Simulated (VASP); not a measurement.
# Li (Fm-3m) in VASP: single point with PBEsol

Aim: the single point of Li with PBEsol.

Program: VASP 6.6.1. These are calculated values, not measurements. Logs are shortened: lines on timing, memory, paths and dates and some standing lists are left out, and cuts for length are marked.

**1. The undisturbed crystal**

The structure is cubic, space group Fm-3m (No. 225). Conventional cell: a = 4.404 Å, b = 4.404 Å, c = 4.404 Å, α = 90.00°, β = 90.00°, γ = 90.00°. Li (site symmetry m-3m) is surrounded by 12 Li at 3.11 Å.

This isn't the form of Li at room conditions, which is bcc.

**2. Single point, PBEsol (volume scaled by 1.05)**

Input file INCAR:

```
ALGO = Normal
EDIFF = 1E-6
ENCUT = 520
GGA = PS
ISIF = 2
ISMEAR = -1
LASPH = T
LCHARG = F
LREAL = F
LWAVE = F
NBANDS = 8
NELM = 60
PREC = Accurate
SIGMA = 0.08
```

Input file KPOINTS:

```
k-points
0
Gamma
  13 13 13
```

Input file POSCAR:

```
Li
1.0
    0.0000000000      2.2381047777      2.2381047777
    2.2381047777      0.0000000000      2.2381047777
    2.2381047777      2.2381047777      0.0000000000
Li
1
Direct
    0.0000000000      0.0000000000      0.0000000000
```

Potentials or basis: VASP PAW PBE potentials, release 64 (Li_sv).

Command:

```bash
$ cat potpaw_PBE.64/Li_sv/POTCAR > POTCAR
$ mpirun -np 1 vasp_std > vasp.out
```

OUTCAR:

```text
EDIFF = 1E-6
   ENCUT = 520
   GGA = PS
   ISIF = 2
   ISMEAR = -1
   LASPH = T
   LREAL = F
   NELM = 60
   PREC = Accurate

 ion  position               nearest neighbor table
   1  0.000  0.000  0.000-

  LATTYP: Found a face centered cubic cell.
 ALAT       =     4.4762095554

  Lattice vectors:

 A1 = (   0.0000000000,   2.2381047777,   2.2381047777)
 A2 = (   2.2381047777,   0.0000000000,   2.2381047777)
 A3 = (   2.2381047777,   2.2381047777,   0.0000000000)

Analysis of symmetry for initial positions (statically):
=====================================================================
 Subroutine PRICEL returns:
 Original cell was already a primitive cell.

 Routine SETGRP: Setting up the symmetry group for a
 face centered cubic supercell.

 Subroutine GETGRP returns: Found 48 space group operations
 (whereof 48 operations were pure point group operations)
 out of a pool of 48 trial point group operations.

The static configuration has the point symmetry O_h .

Analysis of symmetry for dynamics (positions and initial velocities):
=====================================================================
 Subroutine PRICEL returns:
 Original cell was already a primitive cell.

 Routine SETGRP: Setting up the symmetry group for a
 face centered cubic supercell.

 Subroutine GETGRP returns: Found 48 space group operations
 (whereof 48 operations were pure point group operations)
 out of a pool of 48 trial point group operations.

The dynamic configuration has the point symmetry O_h .

 Subroutine INISYM returns: Found 48 space group operations
 (whereof 48 operations are pure point group operations),
 and found     1 'primitive' translations

----------------------------------------------------------------------------------------

                                     Primitive cell

  volume of cell :      22.4218

  direct lattice vectors                    reciprocal lattice vectors
     0.000000000  2.238104778  2.238104778    -0.223403303  0.223403303  0.223403303
     2.238104778  0.000000000  2.238104778     0.223403303 -0.223403303  0.223403303
     2.238104778  2.238104778  0.000000000     0.223403303  0.223403303 -0.223403303

  length of vectors
     3.165158131  3.165158131  3.165158131     0.386945872  0.386945872  0.386945872

  position of ions in fractional coordinates (direct lattice)
     0.000000000  0.000000000  0.000000000

  ion indices of the primitive-cell ions
   primitive index   ion index
                 1           1

----------------------------------------------------------------------------------------

 KPOINTS: k-points

Automatic generation of k-mesh.
 Grid dimensions read from file:
 generate k-points for:   13   13   13

 Generating k-lattice:

  Cartesian coordinates                     Fractional coordinates (reciprocal lattice)
    -0.017184869  0.017184869  0.017184869     0.076923077  0.000000000  0.000000000
     0.017184869 -0.017184869  0.017184869     0.000000000  0.076923077  0.000000000
     0.017184869  0.017184869 -0.017184869     0.000000000  0.000000000  0.076923077

  Length of vectors
     0.029765067  0.029765067  0.029765067

  Shift w.r.t. Gamma in fractional coordinates (k-lattice)
     0.000000000  0.000000000  0.000000000

 Subroutine IBZKPT returns following result:
 ===========================================

 Found     84 irreducible k-points:

 Following reciprocal coordinates:
            Coordinates               Weight
  0.000000  0.000000  0.000000      1.000000
  0.076923  0.000000  0.000000      8.000000
  0.153846  0.000000  0.000000      8.000000
  0.230769  0.000000  0.000000      8.000000
  0.307692  0.000000  0.000000      8.000000
  0.384615  0.000000  0.000000      8.000000
[... 16 lines left out ...]
  0.384615  0.153846  0.000000     24.000000
  0.461538  0.153846  0.000000     24.000000
 [... further k-points ...]
   k-points           NKPTS =     84   k-points in BZ     NKDIM =     84   number of bands    NBANDS=      8
   number of dos      NEDOS =    301   number of ions     NIONS =      1
   total plane-waves  NPLWV =  13824
   dimension x,y,z NGX =    24 NGY =   24 NGZ =   24
   dimension x,y,z NGXF=    48 NGYF=   48 NGZF=   48
   ions per type =               1
   NGX,Y,Z   is equivalent  to a cutoff of  12.61, 12.61, 12.61 a.u.
   NGXF,Y,Z  is equivalent  to a cutoff of  25.21, 25.21, 25.21 a.u.
 SYSTEM =  unknown system
   PREC   = accura    normal or accurate (medium, high low for compatibility)
   ISTART =      0    job   : 0-new  1-cont  2-samecut
   ICHARG =      2    charge: 1-file 2-atom 10-const
   ISPIN  =      1    spin polarized calculation?
   LNONCOLLINEAR =      F non collinear calculations
   LSORBIT =      F    spin-orbit coupling
   LASPH  =      T    aspherical Exc in radial PAW
   ENCUT  =  520.0 eV  38.22 Ry    6.18 a.u.   5.89  5.89  5.89*2*pi/ulx,y,z
   NELM   =     60;   NELMIN=  2; NELMDL= -5     # of ELM steps
   EDIFF  = 0.1E-05   stopping-criterion for ELM
   LREAL  =      F    real-space projection
   EDIFFG = 0.1E-04   stopping-criterion for IOM
   NSW    =      0    number of steps for IOM
   IBRION =     -1    ionic relax: 0-MD 1-quasi-New 2-CG
   NFREE  =      0    steps in history (QN), initial steepest desc. (CG)
   ISIF   =      2    stress and relaxation
   ISYM   =      2    0-nonsym 1-usesym 2-fastsym
   POTIM  = 0.5000    time-step for ionic-motion
   TEBEG  =    0.0;   TEEND  =   0.0 temperature during run
   PSTRESS=    0.0 pullay stress
   NELECT =       3.0000    total number of electrons
   NUPDOWN=      -1.0000    fix difference up-down
   EMIN   =  10.00;   EMAX   =-10.00  energy-range for DOS
   EFERMI =   0.00;   METHOD = LEGACY
   ISMEAR =    -1;   SIGMA  =   0.08  broadening in eV -4-tet -1-fermi 0-gaus
   EFERMI_NEDOS =   21; number of points for ismear=-14 and -15
   IALGO  =     38    algorithm
   IMIX   =      4    mixing-type and parameters
     AMIX     =   0.40;   BMIX     =  1.00
     AMIX_MAG =   1.60;   BMIX_MAG =  1.00
  volume/ion in A,a.u.               =      22.42       151.31
  Fermi-wavevector in a.u.,A,eV,Ry     =   0.837320  1.582306  9.539111  0.701105
  Thomas-Fermi vector in A             =   1.951190
   LORBIT       =      0    0 simple, 1 ext, 2 COOP (PROOUT), +10 PAW based schemes
   GGA     = PS    functional components
   LHFCALC =     F    Hartree Fock is set to
   AEXX    =    0.0000 exact exchange contribution
   IVDW    =     0    specifies the selected vdW correction
   LEPSILON=     F    determine dielectric tensor
   LRPA    =     F    only Hartree local field effects (RPA)
 non-spin polarized calculation
  energy-cutoff  :      520.00
  volume of cell :       22.42
 maximum number of plane-waves:       620
   NGX = 11   NGY = 11   NGZ = 11

 number of electron       3.0000010 magnetization

 Free energy of the ion-electron system (eV)
  ---------------------------------------------------
  ext. energy  EPLUGINS =         0.00000000
  ---------------------------------------------------
  free energy    TOTEN  =        -1.96254898 eV

  energy without entropy =       -1.94993229  energy(sigma->0) =       -1.95624063

 E-fermi :   0.3793     XC(G=0):  -6.7761

 val. band max:        0.3442405232   @ k =  -0.2308   0.3077   0.0769
 cond. band min:       0.4145245708   @ k =  -0.3846   0.1538   0.0000
 fundamental gap:      0.0702840476
 Fermi energy:         0.3793355351

 k-point     1 :       0.0000    0.0000    0.0000
  band No.  band energies     occupation
      1     -45.7295      2.00000
      2      -3.0630      2.00000
      3      13.7532      0.00000
      4      13.7533      0.00000
      5      13.7533      0.00000
      6      17.4374      0.00000
      7      17.4374      0.00000
      8      17.4374      0.00000

 k-point     2 :       0.0769    0.0000    0.0000
  band No.  band energies     occupation
      1     -45.7287      2.00000
      2      -2.9610      2.00000
      3      12.7042      0.00000
      4      13.5362      0.00000
      5      13.5363      0.00000
      6      16.7306      0.00000
      7      17.8239      0.00000
      8      17.8239      0.00000

 k-point     3 :       0.1538    0.0000    0.0000
  band No.  band energies     occupation
      1     -45.7266      2.00000
      2      -2.6555      2.00000
      3      10.5662      0.00000
      4      13.0963      0.00000
      5      13.0964      0.00000
      6      16.7733      0.00000
      7      18.5032      0.00000
      8      18.5032      0.00000

 k-point     4 :       0.2308    0.0000    0.0000
  band No.  band energies     occupation
      1     -45.7238      2.00000
      2      -2.1484      2.00000
      3       8.3323      0.00000
      4      12.6835      0.00000
      5      12.6836      0.00000
      6      17.0823      0.00000
      7      18.1043      0.00000
      8      18.1043      0.00000

 k-point     5 :       0.3077    0.0000    0.0000
  band No.  band energies     occupation
      1     -45.7209      2.00000
      2      -1.4479      2.00000
      3       6.2686      0.00000
      4      12.3899      0.00000
      5      12.3900      0.00000
      6      17.0755      0.00000
      7      17.1401      0.00000
      8      17.1401      0.00000
[... 177 lines left out ...]
 k-point    22 :       0.3077    0.1538    0.0000
  band No.  band energies     occupation
      1     -45.7210      2.00000
      2      -1.5644      2.00000
      3       7.8492      0.00000
      4      10.5673      0.00000
      5      12.3509      0.00000
      6      13.7951      0.00000
      7      16.0289      0.00000
      8      20.6637      0.00000

 k-point    23 :       0.3846    0.1538    0.0000
  band No.  band energies     occupation
      1     -45.7184      2.00000
      2      -0.7951      2.00000
      3       5.8833      0.00000
      4      10.4275      0.00000
      5      11.3756      0.00000
      6      13.6725      0.00000
      7      17.4560      0.00000
      8      19.6565      0.00000

 k-point    24 :       0.4615    0.1538    0.0000
  band No.  band energies     occupation
      1     -45.7164      2.00000
      2       0.1117      1.93195
      3       4.2026      0.00000
      4      10.5200      0.00000
      5      10.5536      0.00000
      6      13.7155      0.00000
      7      18.7719      0.00000
      8      18.9892      0.00000

 [... further k-points ...]

------------------------ aborting loop because EDIFF is reached ----------------------------------------

  FORCE on cell =-STRESS in cart. coord.  units (eV):
  Direction    XX          YY          ZZ          XY          YZ          ZX
  --------------------------------------------------------------------------------------
  -------------------------------------------------------------------------------------
  Total       -0.1764626     -0.1764626     -0.1764626      0.0000000      0.0000000     -0.0000000
  in kB      -12.6093310    -12.6093310    -12.6093310      0.0000000      0.0000000     -0.0000000
  external PRESSURE =     -12.6093310 kB  Pullay stress =       0.0000000 kB

 VOLUME and BASIS-vectors are now :
 -----------------------------------------------------------------------------
  energy-cutoff  :      520.00
  volume of cell :       22.42
      direct lattice vectors                 reciprocal lattice vectors
     0.000000000  2.238104778  2.238104778    -0.223403303  0.223403303  0.223403303
     2.238104778  0.000000000  2.238104778     0.223403303 -0.223403303  0.223403303
     2.238104778  2.238104778  0.000000000     0.223403303  0.223403303 -0.223403303

 POSITION                                       TOTAL-FORCE (eV/Angst)
 -----------------------------------------------------------------------------------
      0.00000      0.00000      0.00000         0.000000     -0.000000     -0.000000
 -----------------------------------------------------------------------------------
    total drift:                                0.000000      0.000000     -0.000000

  FREE ENERGIE OF THE ION-ELECTRON SYSTEM (eV)
  ---------------------------------------------------
  free  energy   TOTEN  =        -1.9625489772 eV

  energy  without entropy=       -1.9499322904  energy(sigma->0) =       -1.95624063
```

Run time: 3.6 s. Hardware: 1 thread of Intel Xeon 6975P-C (Granite Rapids), shared host; peak memory 0.13 GiB.

What came out:

| Quantity | Value |
| --- | --- |
| Free energy | -1.9625 eV |
| Band gap on the k mesh | none (metal or under the smearing width) |

Caveat: the cutoff is under 1.25 times the usual one of these potentials, so pressure, stress and relaxed cells hold a basis-set (Pulay) error; the PAW data sets were made with another functional, which shifts forces and pressure a little.
